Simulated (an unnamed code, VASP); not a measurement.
# Bi2Te3 (Tellurobismuthite) in two plane-wave programs

One calculation is typed for both programs; each brings its own data sets. How far apart do they land? The cell is taken from a series of runs on this material, whose earlier steps may have relaxed, scaled, displaced or heated it; both programs get it as it stands.

Method: plane waves, with VASP 6.6.1 beside it; HSE06, in the unnamed code.

## (1) Set-up

Symmetry: R-3m, No. 166, trigonal system. The conventional cell has a = 4.386 Å, b = 4.386 Å, c = 30.802 Å, α = 90.00°, β = 90.00°, γ = 120.00°. Nearest to Bi lie 6 Te at 3.07 to 3.25 Å. Nearest to Te lie 6 Bi at 3.25 Å. Nearest to Te lie 3 Bi at 3.07 Å. Farther neighbours and most contacts between anions are not listed.

## (2) VASP: single point, HSE06

With cell and atoms fixed, the geometry can't cause a difference; cores, projectors, grids and the points listed under the comparison can.

Lines of VASP's logs that name or quote its potential files are left out.

The run reads the wave functions of an earlier VASP run, which isn't shown here.

Input file INCAR:

```
SYSTEM = Bi2Te3
PREC = Accurate
ENCUT = 400
EDIFF = 1E-06
NELM = 100
ISMEAR = 0
SIGMA = 0.01
LREAL = .FALSE.
ALGO = Normal
LHFCALC = .TRUE.
AEXX = 0.25
GGA = PE
HFSCREEN = 0.208
LASPH = .TRUE.
NBANDS = 30
PRECFOCK = Fast
LORBIT = 11
LWAVE = .FALSE.
LCHARG = .FALSE.
KPAR = 8
NCORE = 2
ISIF = 2
```

Input file POSCAR:

```
Bi2Te3
1.0
    2.1930000000      1.2661291403     10.2673233334
   -2.1930000000      1.2661291403     10.2673233334
    0.0000000000     -2.5322582807     10.2673233334
Bi Te
2 3
Direct
    0.3996192447      0.3996192447      0.3996192447
    0.6003807553      0.6003807553      0.6003807553
    0.0000000000      0.0000000000      0.0000000000
    0.2105025148      0.2105025148      0.2105025148
    0.7894974852      0.7894974852      0.7894974852
```

Input file KPOINTS:

```
Automatic mesh
0
Gamma
4 4 4
0 0 0
```

The projector-augmented-wave data sets are Bi_d and Te (PBE family, release 64).

On the command line:

```bash
mpirun -np 16 vasp_std
```

Numbers of over 12 decimals in the logs are rounded to 6 here.

The log of the run:

```text
[banner, memory and clock lines left out]
running   16 mpi-ranks, on    1 nodes
 distrk:  each k-point on    2 cores,    8 groups
 distr:  one band on    2 cores,    1 groups

 POSCAR found type information on POSCAR BiTe
 POSCAR found :  2 types and       5 ions
 LDA part: xc-table for (Slater+PW92), standard interpolation
 found WAVECAR, reading the header
 POSCAR, INCAR and KPOINTS ok, starting setup
 FFT: planning ... GRIDC
 FFT: planning ... GRID_SOFT
 FFT: planning ... GRID
 reading WAVECAR
 the WAVECAR file was read successfully
 initial charge from wavefunction
 entering main loop
       N       E                     dE             d eps       ncg     rms          rms(c)
DAV:   1    -0.222742570380E+02   -0.22274E+02   -0.29804E+00   780   0.109E+01    0.169E+01
DAV:   2    -0.223002526530E+02   -0.25996E-01   -0.13884E-01  1076   0.227E+00    0.112E+01
DAV:   3    -0.222983226185E+02    0.19300E-02   -0.80588E-03  1036   0.509E-01    0.701E+00
DAV:   4    -0.222982353122E+02    0.87306E-04   -0.16343E-03   910   0.212E-01    0.424E+00
DAV:   5    -0.222981631041E+02    0.72208E-04   -0.26264E-04   882   0.120E-01    0.256E+00
DAV:   6    -0.222981457005E+02    0.17404E-04   -0.12162E-04   880   0.611E-02    0.155E+00
DAV:   7    -0.222981438447E+02    0.18559E-05   -0.20647E-05   768   0.245E-02    0.934E-01
DAV:   8    -0.222981480342E+02   -0.41895E-05   -0.68883E-06   770   0.143E-02    0.562E-01
DAV:   9    -0.222981518310E+02   -0.37969E-05   -0.19398E-06   612   0.841E-03    0.338E-01
DAV:  10    -0.222981545159E+02   -0.26849E-05   -0.53273E-07   498   0.534E-03    0.203E-01
DAV:  11    -0.222981563594E+02   -0.18435E-05   -0.31735E-07   492   0.444E-03    0.121E-01
DAV:  12    -0.222981575314E+02   -0.11720E-05   -0.14250E-07   486   0.295E-03    0.729E-02
DAV:  13    -0.222981582440E+02   -0.71259E-06   -0.66098E-08   468   0.235E-03
   1 F= -.22298158E+02 E0= -.22298158E+02  d E =-.520061E-32
```

OUTCAR, selected parts (step 2):

```text
ion  position               nearest neighbor table
   1  0.400  0.400  0.400-   5 3.07   5 3.07   5 3.07   3 3.25   3 3.25   3 3.25
   2  0.600  0.600  0.600-   4 3.07   4 3.07   4 3.07   3 3.25   3 3.25   3 3.25
   3  0.000  0.000  0.000-   2 3.25   1 3.25   2 3.25   2 3.25   1 3.25   1 3.25
   4  0.211  0.211  0.211-   2 3.07   2 3.07   2 3.07
   5  0.789  0.789  0.789-   1 3.07   1 3.07   1 3.07

  LATTYP: Found a trigonal (rhomboedric) cell.
 ALAT       =    10.5749827628
 COS(alpha) =     0.9139902030

 Subroutine GETGRP returns: Found 12 space group operations
 (whereof 12 operations were pure point group operations)

The static configuration has the point symmetry D_3d.

 Found     13 irreducible k-points:

   k-points           NKPTS =     13   k-points in BZ     NKDIM =     64   number of bands    NBANDS=     30

   dimension x,y,z NGX =    70 NGY =   70 NGZ =   70
   dimension x,y,z NGXF=   140 NGYF=  140 NGZF=  140

   ENCUT  =  400.0 eV  29.40 Ry    5.42 a.u.  17.25 17.25 17.25*2*pi/ulx,y,z

   NELECT =      48.0000    total number of electrons

 k-points in reciprocal lattice and weights: Automatic mesh
   0.00000000  0.00000000  0.00000000       0.016
   0.25000000  0.00000000  0.00000000       0.094
   0.50000000  0.00000000  0.00000000       0.047
   0.25000000  0.25000000  0.00000000       0.094
   0.50000000  0.25000000  0.00000000       0.188
  -0.25000000  0.25000000  0.00000000       0.094
   0.50000000  0.50000000  0.00000000       0.047
   0.25000000  0.25000000  0.25000000       0.031
   0.50000000  0.25000000  0.25000000       0.094
  -0.25000000  0.25000000  0.25000000       0.094
   0.50000000  0.50000000  0.25000000       0.094
  -0.25000000  0.50000000  0.25000000       0.094
   0.50000000  0.50000000  0.50000000       0.016

  exchange ACFDT corr.  =         0.00000000  see jH, gK, PRB 81, 115126

 average (electrostatic) potential at core
       1 -99.4307       2 -99.4307       3 -84.2763       4 -84.4997       5 -84.4997

 E-fermi :   5.8818

 k-point     1 :       0.0000    0.0000    0.0000
  band No.  band energies     occupation
    ...
     20       3.9168      2.00000
     21       3.9168      2.00000
     22       4.7914      2.00000
     23       4.7914      2.00000
     24       5.8012      2.00000
     25       6.4443      0.00000
     26       6.8309      0.00000
     27       6.8309      0.00000
     28       8.2146      0.00000
     29       8.3782      0.00000
    ...

 k-point     2 :       0.2500    0.0000    0.0000
  band No.  band energies     occupation
    ...
     20       3.3506      2.00000
     21       3.6799      2.00000
     22       4.6806      2.00000
     23       4.7860      2.00000
     24       5.1288      2.00000
     25       7.1551      0.00000
     26       7.6590      0.00000
     27       7.6864      0.00000
     28       8.8041      0.00000
     29       8.8484      0.00000
    ...

 k-point     3 :       0.5000    0.0000    0.0000
  band No.  band energies     occupation
    ...
     20       2.3020      2.00000
     21       2.6047      2.00000
     22       3.2133      2.00000
     23       4.7082      2.00000
     24       5.1963      2.00000
     25       6.7382      0.00000
     26       7.2911      0.00000
     27       8.9768      0.00000
     28       9.0809      0.00000
     29       9.6019      0.00000
    ...

  Total       -0.0721174     -0.0721174     -0.4398382      0.0000000      0.0000000      0.0000000
  in kB       -0.6755006     -0.6755006     -4.1198218      0.0000000      0.0000000      0.0000000
  external PRESSURE =      -1.8236076 kB  Pullay stress =       0.0000000 kB

  energy-cutoff  :      400.00
  volume of cell :      171.05
      direct lattice vectors                 reciprocal lattice vectors
     2.193000000  1.266129140 10.267323333     0.227998176  0.131634808  0.032465456
    -2.193000000  1.266129140 10.267323333    -0.227998176  0.131634808  0.032465456
     0.000000000 -2.532258281 10.267323333     0.000000000 -0.263269617  0.032465456

 POSITION                                       TOTAL-FORCE (eV/Angst)
 -----------------------------------------------------------------------------------
      0.00000     -0.00000     12.30906         0.000000     -0.000000      0.142243
      0.00000     -0.00000     18.49291         0.000000      0.000000     -0.142243
      0.00000      0.00000      0.00000         0.000000      0.000000     -0.000000
      0.00000     -0.00000      6.48389         0.000000     -0.000000      0.347378
      0.00000     -0.00000     24.31808         0.000000      0.000000     -0.347378
 -----------------------------------------------------------------------------------
    total drift:                               -0.000000      0.000000      0.000003

  FREE ENERGIE OF THE ION-ELECTRON SYSTEM (eV)
  ---------------------------------------------------
  free  energy   TOTEN  =       -22.2981582440 eV

  energy  without entropy=      -22.2981582440  energy(sigma->0) =      -22.29815824

 total charge
# of ion       s       p       d       tot
------------------------------------------
    1        1.651   1.091   9.949  12.691
    2        1.651   1.091   9.949  12.691
    3        1.342   2.126   0.021   3.488
    4        1.365   2.044   0.024   3.433
    5        1.365   2.044   0.024   3.433
--------------------------------------------------
tot          7.374   8.395  19.967  35.737

[... 3 further parts left out ...]
```

The run ends at a pressure of -0.18 GPa, with forces up to 0.35 eV/Å.

(Continued in part 2 of 2.)

[Lines on the potential files, build, host, timing and source positions are cut from VASP's logs without a mark.]

[Logs are printed without paths, hosts, clocks, repeated set-up lines and the standing remarks that a program may print on its own settings, such as how far it seeks lower states.]

[Hosts, paths, dates, database ids (printed as entryN), source tags and the programs' standing remarks are cut or masked in the printed files.]

[VASP runs that did not converge can be left out without a line of their own.]
